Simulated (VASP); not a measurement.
# BiPt (P6_3/mmc) in VASP: a series of runs

BiPt is run at these levels: PBEsol; tasks: single point.

All numbers are computed with VASP 6.6.1; they aren't measurements. Logs are shortened: lines on timing, memory, paths and dates and some standing lists are left out, and cuts for length are marked.

**1. The cell of the first run**

Symmetry: P6_3/mmc, No. 194, hexagonal system. Conventional cell: a = 4.261 Å, b = 4.261 Å, c = 5.406 Å, α = 90.00°, β = 90.00°, γ = 120.00°. Bi (site symmetry -6m2) has 6 Pt at 2.81 Å and 6 Bi at 3.65 Å within 3.7 Å. Pt (site symmetry -3m) has 2 Pt at 2.70 Å and 6 Bi at 2.81 Å within 3.6 Å.

**2. Single point, PBEsol (21.25 Å³/atom)**

INCAR reads:

```
PREC = Accurate
ENCUT = 520
EDIFF = 1E-7
ISMEAR = 0
SIGMA = 0.1
LREAL = F
LASPH = T
NELM = 80
ALGO = Fast
ISIF = 2
LWAVE = F
LCHARG = T
GGA = PS
LELF = T
LVHAR = T
NBANDS = 33
```

KPOINTS reads:

```
Automatic mesh
0
Gamma
  12 12 8
```

POSCAR reads:

```
BiPt
1.0
    4.2608982678      0.0000000000      0.0000000000
   -2.1304491339      3.6900461429      0.0000000000
    0.0000000000      0.0000000000      5.4058134998
Bi Pt
2 2
Direct
    0.3333333333      0.6666666667      0.2500000000
    0.6666666667      0.3333333333      0.7500000000
    0.0000000000      0.0000000000      0.0000000000
    0.0000000000      0.0000000000      0.5000000000
```

Potentials or basis: VASP PAW PBE potentials, release 64 (Bi_d, Pt).

Launch:

```bash
> cat potpaw_PBE.64/Bi_d/POTCAR potpaw_PBE.64/Pt/POTCAR > POTCAR
> mpirun -np 1 vasp_std > vasp.out
```

OUTCAR:

```text
PREC = Accurate
   ENCUT = 520
   EDIFF = 1E-7
   ISMEAR = 0
   LREAL = F
   LASPH = T
   NELM = 80
   ISIF = 2
   GGA = PS

 ion  position               nearest neighbor table
   1  0.333  0.667  0.250-   3 2.81   4 2.81   3 2.81   4 2.81   3 2.81   4 2.81   2 3.65   2 3.65
                             2 3.65   2 3.65   2 3.65   2 3.65
   2  0.667  0.333  0.750-   3 2.81   4 2.81   3 2.81   4 2.81   3 2.81   4 2.81   1 3.65   1 3.65
                             1 3.65   1 3.65   1 3.65   1 3.65
   3  0.000  0.000  0.000-   4 2.70   4 2.70   1 2.81   2 2.81   2 2.81   1 2.81   2 2.81   1 2.81

   4  0.000  0.000  0.500-   3 2.70   3 2.70   1 2.81   2 2.81   2 2.81   1 2.81   2 2.81   1 2.81

  LATTYP: Found a hexagonal cell.
 ALAT       =     4.2608982678
 C/A-ratio  =     1.2687027852

  Lattice vectors:

 A1 = (   4.2608982678,   0.0000000000,   0.0000000000)
 A2 = (  -2.1304491339,   3.6900461429,   0.0000000000)
 A3 = (   0.0000000000,   0.0000000000,   5.4058134998)

Analysis of symmetry for initial positions (statically):
=====================================================================
 Subroutine PRICEL returns:
 Original cell was already a primitive cell.

 Routine SETGRP: Setting up the symmetry group for a
 hexagonal supercell.

 Subroutine GETGRP returns: Found 24 space group operations
 (whereof 12 operations were pure point group operations)
 out of a pool of 24 trial point group operations.

The static configuration has the point symmetry D_3d.
 The point group associated with its full space group is D_6h.

Analysis of symmetry for dynamics (positions and initial velocities):
=====================================================================
 Subroutine PRICEL returns:
 Original cell was already a primitive cell.

 Routine SETGRP: Setting up the symmetry group for a
 hexagonal supercell.

 Subroutine GETGRP returns: Found 24 space group operations
 (whereof 12 operations were pure point group operations)
 out of a pool of 24 trial point group operations.

The dynamic configuration has the point symmetry D_3d.
 The point group associated with its full space group is D_6h.

 Subroutine INISYM returns: Found 24 space group operations
 (whereof 12 operations are pure point group operations),
 and found     1 'primitive' translations

----------------------------------------------------------------------------------------

                                     Primitive cell

  volume of cell :      84.9951

  direct lattice vectors                    reciprocal lattice vectors
     4.260898268  0.000000000  0.000000000     0.234692297  0.135499661  0.000000000
    -2.130449134  3.690046143  0.000000000     0.000000000  0.270999321  0.000000000
     0.000000000  0.000000000  5.405813500     0.000000000  0.000000000  0.184986034

  length of vectors
     4.260898268  4.260898268  5.405813500     0.270999321  0.270999321  0.184986034

  position of ions in fractional coordinates (direct lattice)
     0.333333333  0.666666667  0.250000000
     0.666666667  0.333333333  0.750000000
     0.000000000  0.000000000  0.000000000
     0.000000000  0.000000000  0.500000000

  ion indices of the primitive-cell ions
   primitive index   ion index
                 1           1
                 2           2
                 3           3
                 4           4

----------------------------------------------------------------------------------------

 KPOINTS: Automatic mesh

Automatic generation of k-mesh.
 Grid dimensions read from file:
 generate k-points for:   12   12    8

 Generating k-lattice:

  Cartesian coordinates                     Fractional coordinates (reciprocal lattice)
     0.019557691  0.011291638  0.000000000     0.083333333  0.000000000  0.000000000
     0.000000000  0.022583277  0.000000000     0.000000000  0.083333333  0.000000000
     0.000000000  0.000000000  0.023123254     0.000000000  0.000000000  0.125000000

  Length of vectors
     0.022583277  0.022583277  0.023123254

  Shift w.r.t. Gamma in fractional coordinates (k-lattice)
     0.000000000  0.000000000  0.000000000

 Subroutine IBZKPT returns following result:
 ===========================================

 Found     95 irreducible k-points:

 Following reciprocal coordinates:
            Coordinates               Weight
  0.000000  0.000000  0.000000      1.000000
  0.083333  0.000000  0.000000      6.000000
  0.166667  0.000000  0.000000      6.000000
  0.250000  0.000000  0.000000      6.000000
  0.333333  0.000000  0.000000      6.000000
  0.416667  0.000000  0.000000      6.000000
[... 16 lines left out ...]
  0.250000  0.000000  0.125000     12.000000
  0.333333  0.000000  0.125000     12.000000
 [... further k-points ...]
   k-points           NKPTS =     95   k-points in BZ     NKDIM =     95   number of bands    NBANDS=     33
   number of dos      NEDOS =    301   number of ions     NIONS =      4
   total plane-waves  NPLWV =  40960
   dimension x,y,z NGX =    32 NGY =   32 NGZ =   40
   dimension x,y,z NGXF=    64 NGYF=   64 NGZF=   80
   ions per type =               2   2
   NGX,Y,Z   is equivalent  to a cutoff of  12.49, 12.49, 12.30 a.u.
   NGXF,Y,Z  is equivalent  to a cutoff of  24.97, 24.97, 24.60 a.u.
 SYSTEM =  unknown system
   PREC   = accura    normal or accurate (medium, high low for compatibility)
   ISTART =      0    job   : 0-new  1-cont  2-samecut
   ICHARG =      2    charge: 1-file 2-atom 10-const
   ISPIN  =      1    spin polarized calculation?
   LNONCOLLINEAR =      F non collinear calculations
   LSORBIT =      F    spin-orbit coupling
   LASPH  =      T    aspherical Exc in radial PAW
   ENCUT  =  520.0 eV  38.22 Ry    6.18 a.u.   7.92  7.92 10.05*2*pi/ulx,y,z
   NELM   =     80;   NELMIN=  2; NELMDL= -5     # of ELM steps
   EDIFF  = 0.1E-06   stopping-criterion for ELM
   LREAL  =      F    real-space projection
   EDIFFG = 0.1E-05   stopping-criterion for IOM
   NSW    =      0    number of steps for IOM
   IBRION =     -1    ionic relax: 0-MD 1-quasi-New 2-CG
   NFREE  =      0    steps in history (QN), initial steepest desc. (CG)
   ISIF   =      2    stress and relaxation
   ISYM   =      2    0-nonsym 1-usesym 2-fastsym
   POTIM  = 0.5000    time-step for ionic-motion
   TEBEG  =    0.0;   TEEND  =   0.0 temperature during run
   PSTRESS=    0.0 pullay stress
   NELECT =      50.0000    total number of electrons
   NUPDOWN=      -1.0000    fix difference up-down
   EMIN   =  10.00;   EMAX   =-10.00  energy-range for DOS
   EFERMI =   0.00;   METHOD = LEGACY
   ISMEAR =     0;   SIGMA  =   0.10  broadening in eV -4-tet -1-fermi 0-gaus
   EFERMI_NEDOS =   21; number of points for ismear=-14 and -15
   IALGO  =     68    algorithm
   IMIX   =      4    mixing-type and parameters
     AMIX     =   0.40;   BMIX     =  1.00
     AMIX_MAG =   1.60;   BMIX_MAG =  1.00
  volume/ion in A,a.u.               =      21.25       143.39
  Fermi-wavevector in a.u.,A,eV,Ry     =   1.371724  2.592183 25.601096  1.881627
  Thomas-Fermi vector in A             =   2.497395
   LORBIT       =      0    0 simple, 1 ext, 2 COOP (PROOUT), +10 PAW based schemes
   GGA     = PS    functional components
   LHFCALC =     F    Hartree Fock is set to
   AEXX    =    0.0000 exact exchange contribution
   IVDW    =     0    specifies the selected vdW correction
   LEPSILON=     F    determine dielectric tensor
   LRPA    =     F    only Hartree local field effects (RPA)
 non-spin polarized calculation
 RMM-DIIS sequential band-by-band and
 Gauss-broadening in eV      SIGMA  =   0.10
  energy-cutoff  :      520.00
  volume of cell :       85.00
 maximum number of plane-waves:      2307
 NGX is ok and might be reduce to    32
   NGX = 15   NGY = 15   NGZ = 21

 number of electron      50.0000009 magnetization

 Free energy of the ion-electron system (eV)
  ---------------------------------------------------
  ext. energy  EPLUGINS =         0.00000000
  ---------------------------------------------------
  free energy    TOTEN  =       -23.45646777 eV

  energy without entropy =      -23.44874400  energy(sigma->0) =      -23.45260589

 E-fermi :   9.9945     XC(G=0): -11.8508

 val. band max:        9.9923942616   @ k =   0.3333   0.0833   0.5000
 cond. band min:       9.9975894765   @ k =   0.2500   0.0000   0.2500
 fundamental gap:      0.0051952150
 Fermi energy:         9.9945350775

 k-point     1 :       0.0000    0.0000    0.0000
  band No.  band energies     occupation
      1     -13.0404      2.00000
      2     -13.0404      2.00000
      3     -12.9902      2.00000
      4     -12.9902      2.00000
      5     -12.9855      2.00000
      6     -12.9761      2.00000
[... 25 lines left out ...]
     32      15.7254      0.00000
     33      17.7844      0.00000

 k-point     2 :       0.0833    0.0000    0.0000
  band No.  band energies     occupation
      1     -13.0401      2.00000
      2     -13.0378      2.00000
      3     -12.9957      2.00000
      4     -12.9885      2.00000
      5     -12.9802      2.00000
      6     -12.9775      2.00000
[... 25 lines left out ...]
     32      16.0707      0.00000
     33      16.9852      0.00000

 k-point     3 :       0.1667    0.0000    0.0000
  band No.  band energies     occupation
      1     -13.0393      2.00000
      2     -13.0314      2.00000
      3     -13.0012      2.00000
      4     -12.9867      2.00000
      5     -12.9837      2.00000
      6     -12.9718      2.00000
[... 25 lines left out ...]
     32      16.3768      0.00000
     33      17.0104      0.00000

 k-point     4 :       0.2500    0.0000    0.0000
  band No.  band energies     occupation
      1     -13.0382      2.00000
      2     -13.0256      2.00000
      3     -13.0088      2.00000
      4     -12.9881      2.00000
      5     -12.9772      2.00000
      6     -12.9675      2.00000
[... 673 lines left out ...]
     32      16.6731      0.00000
     33      16.8736      0.00000

 k-point    23 :       0.2500    0.0000    0.1250
  band No.  band energies     occupation
      1     -13.0358      2.00000
      2     -13.0266      2.00000
      3     -13.0066      2.00000
      4     -12.9888      2.00000
      5     -12.9793      2.00000
      6     -12.9661      2.00000
[... 25 lines left out ...]
     32      16.8956      0.00000
     33      17.4897      0.00000

 k-point    24 :       0.3333    0.0000    0.1250
  band No.  band energies     occupation
      1     -13.0345      2.00000
      2     -13.0276      2.00000
      3     -13.0126      2.00000
      4     -12.9864      2.00000
      5     -12.9730      2.00000
      6     -12.9619      2.00000
[... 25 lines left out ...]
     32      16.7571      0.00000
     33      17.6240      0.00000

 [... further k-points ...]

------------------------ aborting loop because EDIFF is reached ----------------------------------------

  FORCE on cell =-STRESS in cart. coord.  units (eV):
  Direction    XX          YY          ZZ          XY          YZ          ZX
  --------------------------------------------------------------------------------------
  -------------------------------------------------------------------------------------
  Total        4.6983581      4.6983581      4.6637408      0.0000000      0.0000000      0.0000000
  in kB       88.5651118     88.5651118     87.9125673      0.0000000      0.0000000      0.0000000
  external PRESSURE =      88.3475970 kB  Pullay stress =       0.0000000 kB

 VOLUME and BASIS-vectors are now :
 -----------------------------------------------------------------------------
  energy-cutoff  :      520.00
  volume of cell :       85.00
      direct lattice vectors                 reciprocal lattice vectors
     4.260898268  0.000000000  0.000000000     0.234692297  0.135499661  0.000000000
    -2.130449134  3.690046143  0.000000000     0.000000000  0.270999321  0.000000000
     0.000000000  0.000000000  5.405813500     0.000000000  0.000000000  0.184986034

 POSITION                                       TOTAL-FORCE (eV/Angst)
 -----------------------------------------------------------------------------------
     -0.00000      2.46003      1.35145        -0.000000     -0.000000      0.000000
      2.13045      1.23002      4.05436         0.000000      0.000000      0.000000
      0.00000      0.00000      0.00000         0.000000      0.000000      0.000000
      0.00000      0.00000      2.70291         0.000000      0.000000      0.000000
 -----------------------------------------------------------------------------------
    total drift:                               -0.000000      0.000000      0.000000

  FREE ENERGIE OF THE ION-ELECTRON SYSTEM (eV)
  ---------------------------------------------------
  free  energy   TOTEN  =       -23.4564677701 eV

  energy  without entropy=      -23.4487440020  energy(sigma->0) =      -23.45260589
```

Wall time 1.7 min (1 thread of Intel Xeon 6975P-C (Granite Rapids), shared host); peak memory 0.36 GiB.

What came out:

```
Free energy            : -23.4565 eV
Pressure               : 8.8 GPa
Band gap on the k mesh : zero (bands 25 and 26 overlap by 4.22 eV)
```

Caveat: the cell stands under pressure; the PAW data sets were made with another functional, which shifts forces and pressure a little; spin-orbit coupling is left out, which moves the levels of the heavy elements.

(Continued in part 2 of 2.)
